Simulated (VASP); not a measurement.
# RPA total energies of Li2O, part 6 of 6

Wanted: where the RPA puts the energy minimum of Li2O. The scan starts from a database cell, scaled to the smallest volume of the series. The cell is of the fluorite type, one of the forms listed for this formula. The start is a cell from a database of measured crystal structures.

VASP 6.6.1, plane waves and PAW; the level of theory is named at each step.

So far. Step 29 (Comparison: HSE06, volume ratio 1.03): Its energy is -5.5600 eV an atom, on a zero of its own. Step 30 (Orbitals, volume ratio 1.06): The run ends at a pressure of -2.83 GPa.

## 31. Exact exchange, volume ratio 1.06

This step: Hartree-Fock energy on PBE orbitals; plane waves and PAW (O_GW, Li_GW) (VASP 6.6.1).

Exact exchange at this point.

Contents of INCAR:

```
SYSTEM = Li2O
PREC = Accurate
ENCUT = 560
ISMEAR = 0
SIGMA = 0.05
LREAL = .FALSE.
GGA = PE
NBANDS = 10
ALGO = Eigenval
NELM = 1
LHFCALC = .TRUE.
AEXX = 1
ALDAC = 0
AGGAC = 0
PRECFOCK = Normal
LWAVE = .FALSE.
LCHARG = .FALSE.
```

Contents of POSCAR:

```
Li2O
1.0
    0.0000000000      2.3502075557      2.3502075557
    2.3502075557      0.0000000000      2.3502075557
    2.3502075557      2.3502075557      0.0000000000
O Li
1 2
Direct
    0.0000000000      0.0000000000      0.0000000000
    0.7500000000      0.7500000000      0.7500000000
    0.2500000000      0.2500000000      0.2500000000
```

Contents of KPOINTS:

```
Automatic mesh
0
Gamma
4 4 4
0 0 0
```

The projector-augmented-wave data sets are O_GW and Li_GW (PBE family, release 64).

The run starts from files that an earlier step left in the folder.

Started as:

```sh
$ mpirun -np 8 vasp_std
```

Output:

```text
[... set-up lines as in an earlier step ...]
 entering main loop
       N       E                     dE             d eps       ncg     rms          rms(c)
EIG:   1    -0.252221196540E+02   -0.25222E+02    0.00000E+00     0   0.000E+00
   1 F= -.25222120E+02 E0= -.25222120E+02  d E =-.362495E-39
```

It took 6.2 s on 8 MPI ranks of Intel Xeon 6975P-C (Granite Rapids), shared host; peak memory 0.83 GiB.

OUTCAR, selected parts (step 31):

```text
 POSITION                                       TOTAL-FORCE (eV/Angst)
 -----------------------------------------------------------------------------------
      0.00000      0.00000      0.00000         0.000000     -0.000000      0.000000
      3.52531      3.52531      3.52531         0.000000      0.000000      0.000000
      1.17510      1.17510      1.17510        -0.000000     -0.000000     -0.000000
 -----------------------------------------------------------------------------------
    total drift:                                0.000000     -0.000000     -0.000000

  FREE ENERGIE OF THE ION-ELECTRON SYSTEM (eV)
  ---------------------------------------------------
  free  energy   TOTEN  =       -25.2221196540 eV

  energy  without entropy=      -25.2221196540  energy(sigma->0) =      -25.22211965

[... 2 parts as in an earlier step ...]

[... 1 further part left out ...]
[key lines of the parts left out:]
E-fermi :  -1.8812
```

The Hartree-Fock energy on these orbitals is -8.4074 eV an atom.

## 32. Empty bands, volume ratio 1.06

This step: PBE; plane waves and PAW (O_GW, Li_GW) (VASP 6.6.1).

The empty bands are made again, for the run that follows.

Contents of INCAR:

```
SYSTEM = Li2O
PREC = Accurate
ENCUT = 560
ISMEAR = 0
SIGMA = 0.05
LREAL = .FALSE.
GGA = PE
NBANDS = 816
ALGO = Exact
NELM = 1
LWAVE = .TRUE.
LCHARG = .FALSE.
LOPTICS = .TRUE.
NEDOS = 1000
CSHIFT = 0.1
```

POSCAR is that of step 31.

KPOINTS is that of step 31.

Started as:

```sh
$ mpirun -np 8 vasp_std
```

Output:

```text
[banner, memory and clock lines left out]
running    8 mpi-ranks, on    1 nodes
[...]
[... a notice as in an earlier step ...]

 LDA part: xc-table for (Slater+PW92), standard interpolation
 found WAVECAR, reading the header
  number of bands has changed, file:    10 present:   816
  trying to continue reading WAVECAR, but it might fail
 POSCAR, INCAR and KPOINTS ok, starting setup
[...]
reading WAVECAR
 random initialization beyond band           10
 the WAVECAR file was read successfully
 initial charge from wavefunction
 entering main loop
       N       E                     dE             d eps       ncg     rms          rms(c)
DIA:   1    -0.143087529909E+02   -0.14309E+02    0.00000E+00     0   0.000E+00
   1 F= -.14308753E+02 E0= -.14308753E+02  d E =-.356181E-12
 writing wavefunctions
 optical routines
 imaginary and real dielectric function
 recalculating local potential from charge density
 direction            1
 direction            2
 direction            3
```

It took 5 s on 8 MPI ranks; peak memory 1.1 GiB; 31 s of CPU time.

From OUTCAR (step 32):

```text
  Total       -0.4583072     -0.4583072     -0.4583072      0.0000000     -0.0000000     -0.0000000
  in kB      -28.2825506    -28.2825506    -28.2825506      0.0000000     -0.0000000     -0.0000000
  external PRESSURE =     -28.2825506 kB  Pullay stress =       0.0000000 kB

 POSITION                                       TOTAL-FORCE (eV/Angst)
 -----------------------------------------------------------------------------------
      0.00000      0.00000      0.00000        -0.000000     -0.000000     -0.000000
      3.52531      3.52531      3.52531         0.000000      0.000000      0.000000
      1.17510      1.17510      1.17510        -0.000000     -0.000000     -0.000000
 -----------------------------------------------------------------------------------
    total drift:                                0.000000      0.000000     -0.000000

  FREE ENERGIE OF THE ION-ELECTRON SYSTEM (eV)
  ---------------------------------------------------
  free  energy   TOTEN  =       -14.3087529909 eV

  energy  without entropy=      -14.3087529909  energy(sigma->0) =      -14.30875299

[... 1 part as in an earlier step ...]

[... 2 further parts left out ...]
[key lines of the parts left out:]
E-fermi :  -2.1053
```

WAVECAR now holds 816 bands for 8 electrons.

## 33. RPA correlation, volume ratio 1.06

This step: RPA correlation on PBE orbitals; plane waves and PAW (O_GW, Li_GW) (VASP 6.6.1).

RPA correlation at this point.

Contents of INCAR:

```
SYSTEM = Li2O
PREC = Accurate
ENCUT = 560
ISMEAR = 0
SIGMA = 0.05
LREAL = .FALSE.
GGA = PE
NBANDS = 816
ALGO = ACFDT
ENCUTGW = 200
NOMEGA = 12
PRECFOCK = Fast
LWAVE = .FALSE.
LCHARG = .FALSE.
```

POSCAR is that of step 32.

KPOINTS is that of step 32.

Started as:

```sh
$ mpirun -np 8 vasp_std
```

Output:

```text
[banner, memory and clock lines left out]
running    8 mpi-ranks, on    1 nodes
[...]
[... a notice as in an earlier step ...]

 LDA part: xc-table for (Slater+PW92), standard interpolation
 found WAVECAR, reading the header
 POSCAR, INCAR and KPOINTS ok, starting setup
[...]
reading WAVECAR
 the WAVECAR file was read successfully
 initial charge from wavefunction
 available memory per node:     41.49 GB, setting MAXMEM to     42487

 The Fermi energy was updated, please check that it is located mid-gap
 values below the HOMO (VB) or above the LUMO (CB) will cause erroneous energies
 E-fermi :   0.1001

 the WAVEDER file was read successfully
 set NWRITE>2 for more details about minimax calculation
 number of imaginary grid points requested:      12
 number of distinct grids requested:  1
 quadrature errors minimized for energies in [ 0.488E+01, 0.572E+03 ]
 bosonic grid (T=0, re) determined with error: 0.2789E-08
 bosonic grid (re): 0.2789E-08
[...]
NQ=   2    0.2500    0.0000    0.0000,
|.........|.........|.........|.........
 performed       4954000 updates of chi_q(r,r)
 total number of BLAS operations       1086.35 Gflops
NQ=   3    0.5000    0.0000    0.0000,
|.........|.........|.........|.........
 performed       7431000 updates of chi_q(r,r)
 total number of BLAS operations       1645.81 Gflops
NQ=   4    0.2500    0.2500    0.0000,
|.........|.........|.........|.........
 performed       9908000 updates of chi_q(r,r)
 total number of BLAS operations       2185.46 Gflops
NQ=   5    0.5000    0.2500    0.0000,
|.........|.........|.........|.........
 performed      12385000 updates of chi_q(r,r)
 total number of BLAS operations       2765.08 Gflops
NQ=   6   -0.2500    0.2500    0.0000,
|.........|.........|.........|.........
 performed      14862000 updates of chi_q(r,r)
 total number of BLAS operations       3298.22 Gflops
NQ=   7    0.5000    0.5000    0.0000,
|.........|.........|.........|.........
 performed      17339000 updates of chi_q(r,r)
 total number of BLAS operations       3898.35 Gflops
NQ=   8   -0.2500    0.5000    0.2500,
|.........|.........|.........|.........
 performed      19816000 updates of chi_q(r,r)
 total number of BLAS operations       4512.36 Gflops
 entering main loop
```

Run time: 34 s. Hardware: 8 MPI ranks; peak memory 1.8 GiB; 4.2 min of CPU time.

Parts of OUTCAR (step 33):

```text
      cutoff energy     smooth cutoff   RPA   correlation   Hartree contr. to MP2
---------------------------------------------------------------------------------
            200.000           160.000      -10.3780062751      -17.0827224679
            190.476           152.381      -10.2384226631      -16.8918940366
            181.406           145.125      -10.0919095325      -16.6879128702
            172.768           138.214       -9.9387108584      -16.4708868576
            164.541           131.632       -9.7794852327      -16.2411575657
            156.705           125.364       -9.6162511162      -16.0012616851
            149.243           119.394       -9.4449379696      -15.7450171241
            142.136           113.709       -9.2680429123      -15.4756259781
  linear regression

[... 2 parts as in an earlier step ...]

[... 2 further parts left out ...]
[key lines of the parts left out:]
E-fermi :   0.1001
```

Extrapolated by the program to an infinite response cutoff, the correlation energy is -4.0063 eV an atom, -8 meV against the point before. With exact exchange the total is -12.4136 eV an atom.

## 34. Comparison: r2SCAN, volume ratio 1.06

This step: r2SCAN; plane waves and PAW (O_GW, Li_GW) (VASP 6.6.1).

The comparison at this point.

Contents of INCAR:

```
SYSTEM = Li2O
PREC = Accurate
ENCUT = 560
EDIFF = 1E-06
NELM = 100
ISMEAR = 0
SIGMA = 0.05
LREAL = .FALSE.
ALGO = Normal
METAGGA = R2SCAN
LASPH = .TRUE.
NBANDS = 10
LWAVE = .FALSE.
LCHARG = .FALSE.
KPAR = 8
```

POSCAR is that of step 33.

KPOINTS is that of step 33.

Started as:

```sh
$ mpirun -np 8 vasp_std
```

Output:

```text
[... set-up lines as in an earlier step ...]
 entering main loop
       N       E                     dE             d eps       ncg     rms          rms(c)
DAV:   1     0.230599808842E+02    0.23060E+02   -0.39346E+03   160   0.763E+02
DAV:   2    -0.188006934625E+02   -0.41861E+02   -0.38364E+02   188   0.200E+02
DAV:   3    -0.205881501082E+02   -0.17875E+01   -0.17812E+01   196   0.362E+01
DAV:   4    -0.206105584115E+02   -0.22408E-01   -0.22405E-01   194   0.442E+00
[...]
DAV:  11    -0.166003836743E+02    0.55918E-04   -0.11644E-04   170   0.149E-01    0.243E-02
DAV:  12    -0.166003745870E+02    0.90873E-05   -0.46339E-05   230   0.764E-02    0.462E-03
DAV:  13    -0.166003736651E+02    0.92192E-06   -0.20620E-06   164   0.179E-02
   1 F= -.16600374E+02 E0= -.16600374E+02  d E =-.172951E-15
```

Wall time 7.8 s (8 MPI ranks); peak memory 1.2 GiB; 54 s of CPU time.

OUTCAR, selected parts (step 34):

```text
  Total       -0.8585728     -0.8585728     -0.8585728     -0.0000000      0.0000000      0.0000000
  in kB      -52.9833086    -52.9833086    -52.9833086     -0.0000000      0.0000000      0.0000000
  external PRESSURE =     -52.9833086 kB  Pullay stress =       0.0000000 kB

 POSITION                                       TOTAL-FORCE (eV/Angst)
 -----------------------------------------------------------------------------------
      0.00000      0.00000      0.00000         0.000000     -0.000000      0.000000
      3.52531      3.52531      3.52531        -0.000000     -0.000000     -0.000000
      1.17510      1.17510      1.17510         0.000000      0.000000      0.000000
 -----------------------------------------------------------------------------------
    total drift:                                0.000000     -0.000000     -0.000000

  FREE ENERGIE OF THE ION-ELECTRON SYSTEM (eV)
  ---------------------------------------------------
  free  energy   TOTEN  =       -16.6003736651 eV

  energy  without entropy=      -16.6003736651  energy(sigma->0) =      -16.60037367

[... 2 parts as in an earlier step ...]

[... 1 further part left out ...]
[key lines of the parts left out:]
E-fermi :  -2.4625
```

Its energy is -5.5335 eV an atom, on a zero of its own.

## 35. Orbitals for comparison: HSE06, volume ratio 1.06

This step: PBE; plane waves and PAW (O_GW, Li_GW) (VASP 6.6.1).

Starting orbitals, as before.

Contents of INCAR:

```
SYSTEM = Li2O
PREC = Accurate
ENCUT = 560
EDIFF = 1E-05
NELM = 100
ISMEAR = 0
SIGMA = 0.05
LREAL = .FALSE.
ALGO = Normal
GGA = PE
NBANDS = 10
LORBIT = 11
LWAVE = .TRUE.
LCHARG = .FALSE.
KPAR = 8
```

POSCAR is that of step 34.

KPOINTS is that of step 34.

Started as:

```sh
$ mpirun -np 8 vasp_std
```

Output:

```text
[... set-up lines as in an earlier step ...]
 entering main loop
       N       E                     dE             d eps       ncg     rms          rms(c)
[... 10 cycles as in an earlier step ...]
DAV:  11    -0.143087533738E+02   -0.27183E-05   -0.34962E-05   178   0.510E-02
   1 F= -.14308753E+02 E0= -.14308753E+02  d E =-.259467E-21
 writing wavefunctions
```

It took 2.8 s on 8 MPI ranks; peak memory 1.2 GiB.

OUTCAR, selected parts (step 35):

```text
  Total       -0.4764241     -0.4764241     -0.4764241      0.0000000      0.0000000     -0.0000000
  in kB      -29.4005662    -29.4005662    -29.4005662      0.0000000      0.0000000     -0.0000000
  external PRESSURE =     -29.4005662 kB  Pullay stress =       0.0000000 kB

 POSITION                                       TOTAL-FORCE (eV/Angst)
 -----------------------------------------------------------------------------------
      0.00000      0.00000      0.00000        -0.000000      0.000000     -0.000000
      3.52531      3.52531      3.52531         0.000000      0.000000      0.000000
      1.17510      1.17510      1.17510        -0.000000     -0.000000      0.000000
 -----------------------------------------------------------------------------------
    total drift:                                0.000000     -0.000000     -0.000000

  FREE ENERGIE OF THE ION-ELECTRON SYSTEM (eV)
  ---------------------------------------------------
  free  energy   TOTEN  =       -14.3087533738 eV

  energy  without entropy=      -14.3087533738  energy(sigma->0) =      -14.30875337

[... 2 parts as in an earlier step ...]

[... 1 further part left out ...]
[key lines of the parts left out:]
E-fermi :  -2.0102
```

The run ends at a pressure of -2.94 GPa.

## 36. Comparison: HSE06, volume ratio 1.06

This step: HSE06; plane waves and PAW (O_GW, Li_GW) (VASP 6.6.1).

The comparison at this point.

Contents of INCAR:

```
SYSTEM = Li2O
PREC = Accurate
ENCUT = 560
EDIFF = 1E-06
NELM = 100
ISMEAR = 0
SIGMA = 0.05
LREAL = .FALSE.
ALGO = Normal
LHFCALC = .TRUE.
AEXX = 0.25
GGA = PE
HFSCREEN = 0.2
LASPH = .TRUE.
NBANDS = 10
PRECFOCK = Fast
LWAVE = .FALSE.
LCHARG = .FALSE.
KPAR = 8
```

POSCAR is that of step 35.

KPOINTS is that of step 35.

The run starts from files that an earlier step left in the folder.

Started as:

```sh
$ mpirun -np 8 vasp_std
```

Output:

```text
[... set-up lines as in an earlier step ...]
 entering main loop
       N       E                     dE             d eps       ncg     rms          rms(c)
DAV:   1    -0.166595032868E+02   -0.16660E+02   -0.35871E-01   172   0.747E+00    0.343E-01
DAV:   2    -0.166595900907E+02   -0.86804E-04   -0.67029E-03   230   0.960E-01    0.241E-01
DAV:   3    -0.166588912117E+02    0.69888E-03   -0.14007E-03   206   0.194E-01    0.167E-01
DAV:   4    -0.166586544644E+02    0.23675E-03   -0.12070E-04   174   0.241E-01    0.944E-02
DAV:   5    -0.166585769003E+02    0.77564E-04   -0.63264E-05   172   0.165E-01    0.492E-02
DAV:   6    -0.166585556993E+02    0.21201E-04   -0.12059E-05   172   0.660E-02    0.282E-02
DAV:   7    -0.166585498579E+02    0.58414E-05   -0.57454E-06   166   0.313E-02    0.172E-02
DAV:   8    -0.166585487071E+02    0.11508E-05   -0.19474E-06   158   0.216E-02    0.104E-02
DAV:   9    -0.166585486336E+02    0.73460E-07   -0.65628E-07   138   0.145E-02
   1 F= -.16658549E+02 E0= -.16658549E+02  d E =-.137103E-16
```

The job ended after 11 s (8 MPI ranks; peak memory 1.9 GiB; 72 s of CPU time).

OUTCAR, selected parts (step 36):

```text
 POSITION                                       TOTAL-FORCE (eV/Angst)
 -----------------------------------------------------------------------------------
      0.00000      0.00000      0.00000         0.000000      0.000000     -0.000000
      3.52531      3.52531      3.52531        -0.000000     -0.000000     -0.000000
      1.17510      1.17510      1.17510         0.000000      0.000000      0.000000
 -----------------------------------------------------------------------------------
    total drift:                               -0.000000     -0.000000     -0.000000

  FREE ENERGIE OF THE ION-ELECTRON SYSTEM (eV)
  ---------------------------------------------------
  free  energy   TOTEN  =       -16.6585486336 eV

  energy  without entropy=      -16.6585486336  energy(sigma->0) =      -16.65854863

[... 2 parts as in an earlier step ...]

[... 1 further part left out ...]
[key lines of the parts left out:]
E-fermi :  -3.2676
```

Its energy is -5.5528 eV an atom, on a zero of its own.

## 37. Summary

This step: exact exchange and RPA correlation on PBE orbitals, beside r2SCAN, beside HSE06; plane waves and PAW (VASP 6.6.1).

No new run; the numbers come from the runs before.

Numbers from this step:

```yaml
equilibrium_volume_exx_rpa: 8.450 Å³/atom
bulk_modulus: 77.47 GPa
```

Table of energy above the lowest point by volume; values in meV/atom:

| volume (Å³/atom) | PBE | EXX | EXX+RPA | r2SCAN | HSE06 |
| --- | --- | --- | --- | --- | --- |
| 7.674 | 15.5 | 2.96 | 21.9 | 6.24 | 4.76 |
| 7.919 | 5.81 | 0 | 9.42 | 0.849 | 0.107 |
| 8.164 | 0.878 | 1.88 | 2.72 | 0 | 0 |
| 8.409 | 0 | 7.93 | 0 | 3.07 | 3.80 |
| 8.654 | 2.61 | 17.6 | 1.20 | 9.51 | 10.9 |

Cost is wall time times ranks on a shared host; the EXX and RPA rows hold the orbitals run too, the hybrid row not its starting run, and runs of a few seconds are mostly start-up. Fits of the equation of state:

| level | V0 (Å³/atom) | B0 (GPa) | fit error (meV/atom) | minimum inside the series | cost a point (core minutes) |
| --- | --- | --- | --- | --- | --- |
| PBE | 8.344 | 80.9 | 8.74e-4 | yes | 0.54 |
| EXX | 7.941 | 101.1 | 5.85e-4 | yes | 1.56 |
| EXX+RPA | 8.45 | 77.47 | 0.08384 | yes | 7.35 |
| r2SCAN | 8.09 | 88.33 | 9.28e-4 | yes | 1.13 |
| HSE06 | 8.046 | 90.09 | 6.06e-4 | yes | 1.5 |

## 38. Results

```yaml
pbe: V0 8.344 Å³/atom, B0 80.9 GPa
exx: V0 7.941 Å³/atom, B0 101 GPa
exx_rpa: V0 8.450 Å³/atom, B0 77.5 GPa
r2scan: V0 8.090 Å³/atom, B0 88.3 GPa
hse06: V0 8.046 Å³/atom, B0 90.1 GPa
```

What this shows: Exact exchange with RPA correlation puts the minimum at 8.450 Å³ an atom, with a bulk modulus of 77.5 GPa. PBE puts the volume 1.3 % below EXX+RPA, at roughly 1/14 of its cost. r2SCAN puts the volume 4.3 % below EXX+RPA, at roughly 1/7 of its cost. HSE06 puts the volume 4.8 % below EXX+RPA, at roughly 1/5 of its cost. Correlation widens the exact-exchange volume by 6.4 %. Exact exchange and correlation are taken on one coarse mesh and aren't self-consistent; the correlation energy is extrapolated in the response cutoff by the program, which at the first volume adds -552 meV an atom to the value at the highest cutoff and varies with the volume; a small fit error says nothing about that part. NBANDS follows the largest plane-wave count of any k point, which rises in steps with the volume. The cheaper functionals share the mesh, and the fits are third-order Birch-Murnaghan curves. Not tabulated here, as repeats of values shown or as unfit to read for their mesh, reference level or band range: eps2 curves (empty bands); eps1 curves and static values (empty bands); gaps (empty bands).

[Lines on the potential files, build, host, timing and source positions are cut from VASP's logs without a mark.]

[Logs are printed without paths, hosts, clocks, repeated set-up lines and the standing remarks that a program may print on its own settings, such as how far it seeks lower states.]

[Hosts, paths, dates, database ids (printed as entryN), source tags and the programs' standing remarks are cut or masked in the printed files.]

[Pressures printed for these runs are not shown converged in the cutoff: they can be off by several GPa and have the wrong sign.]
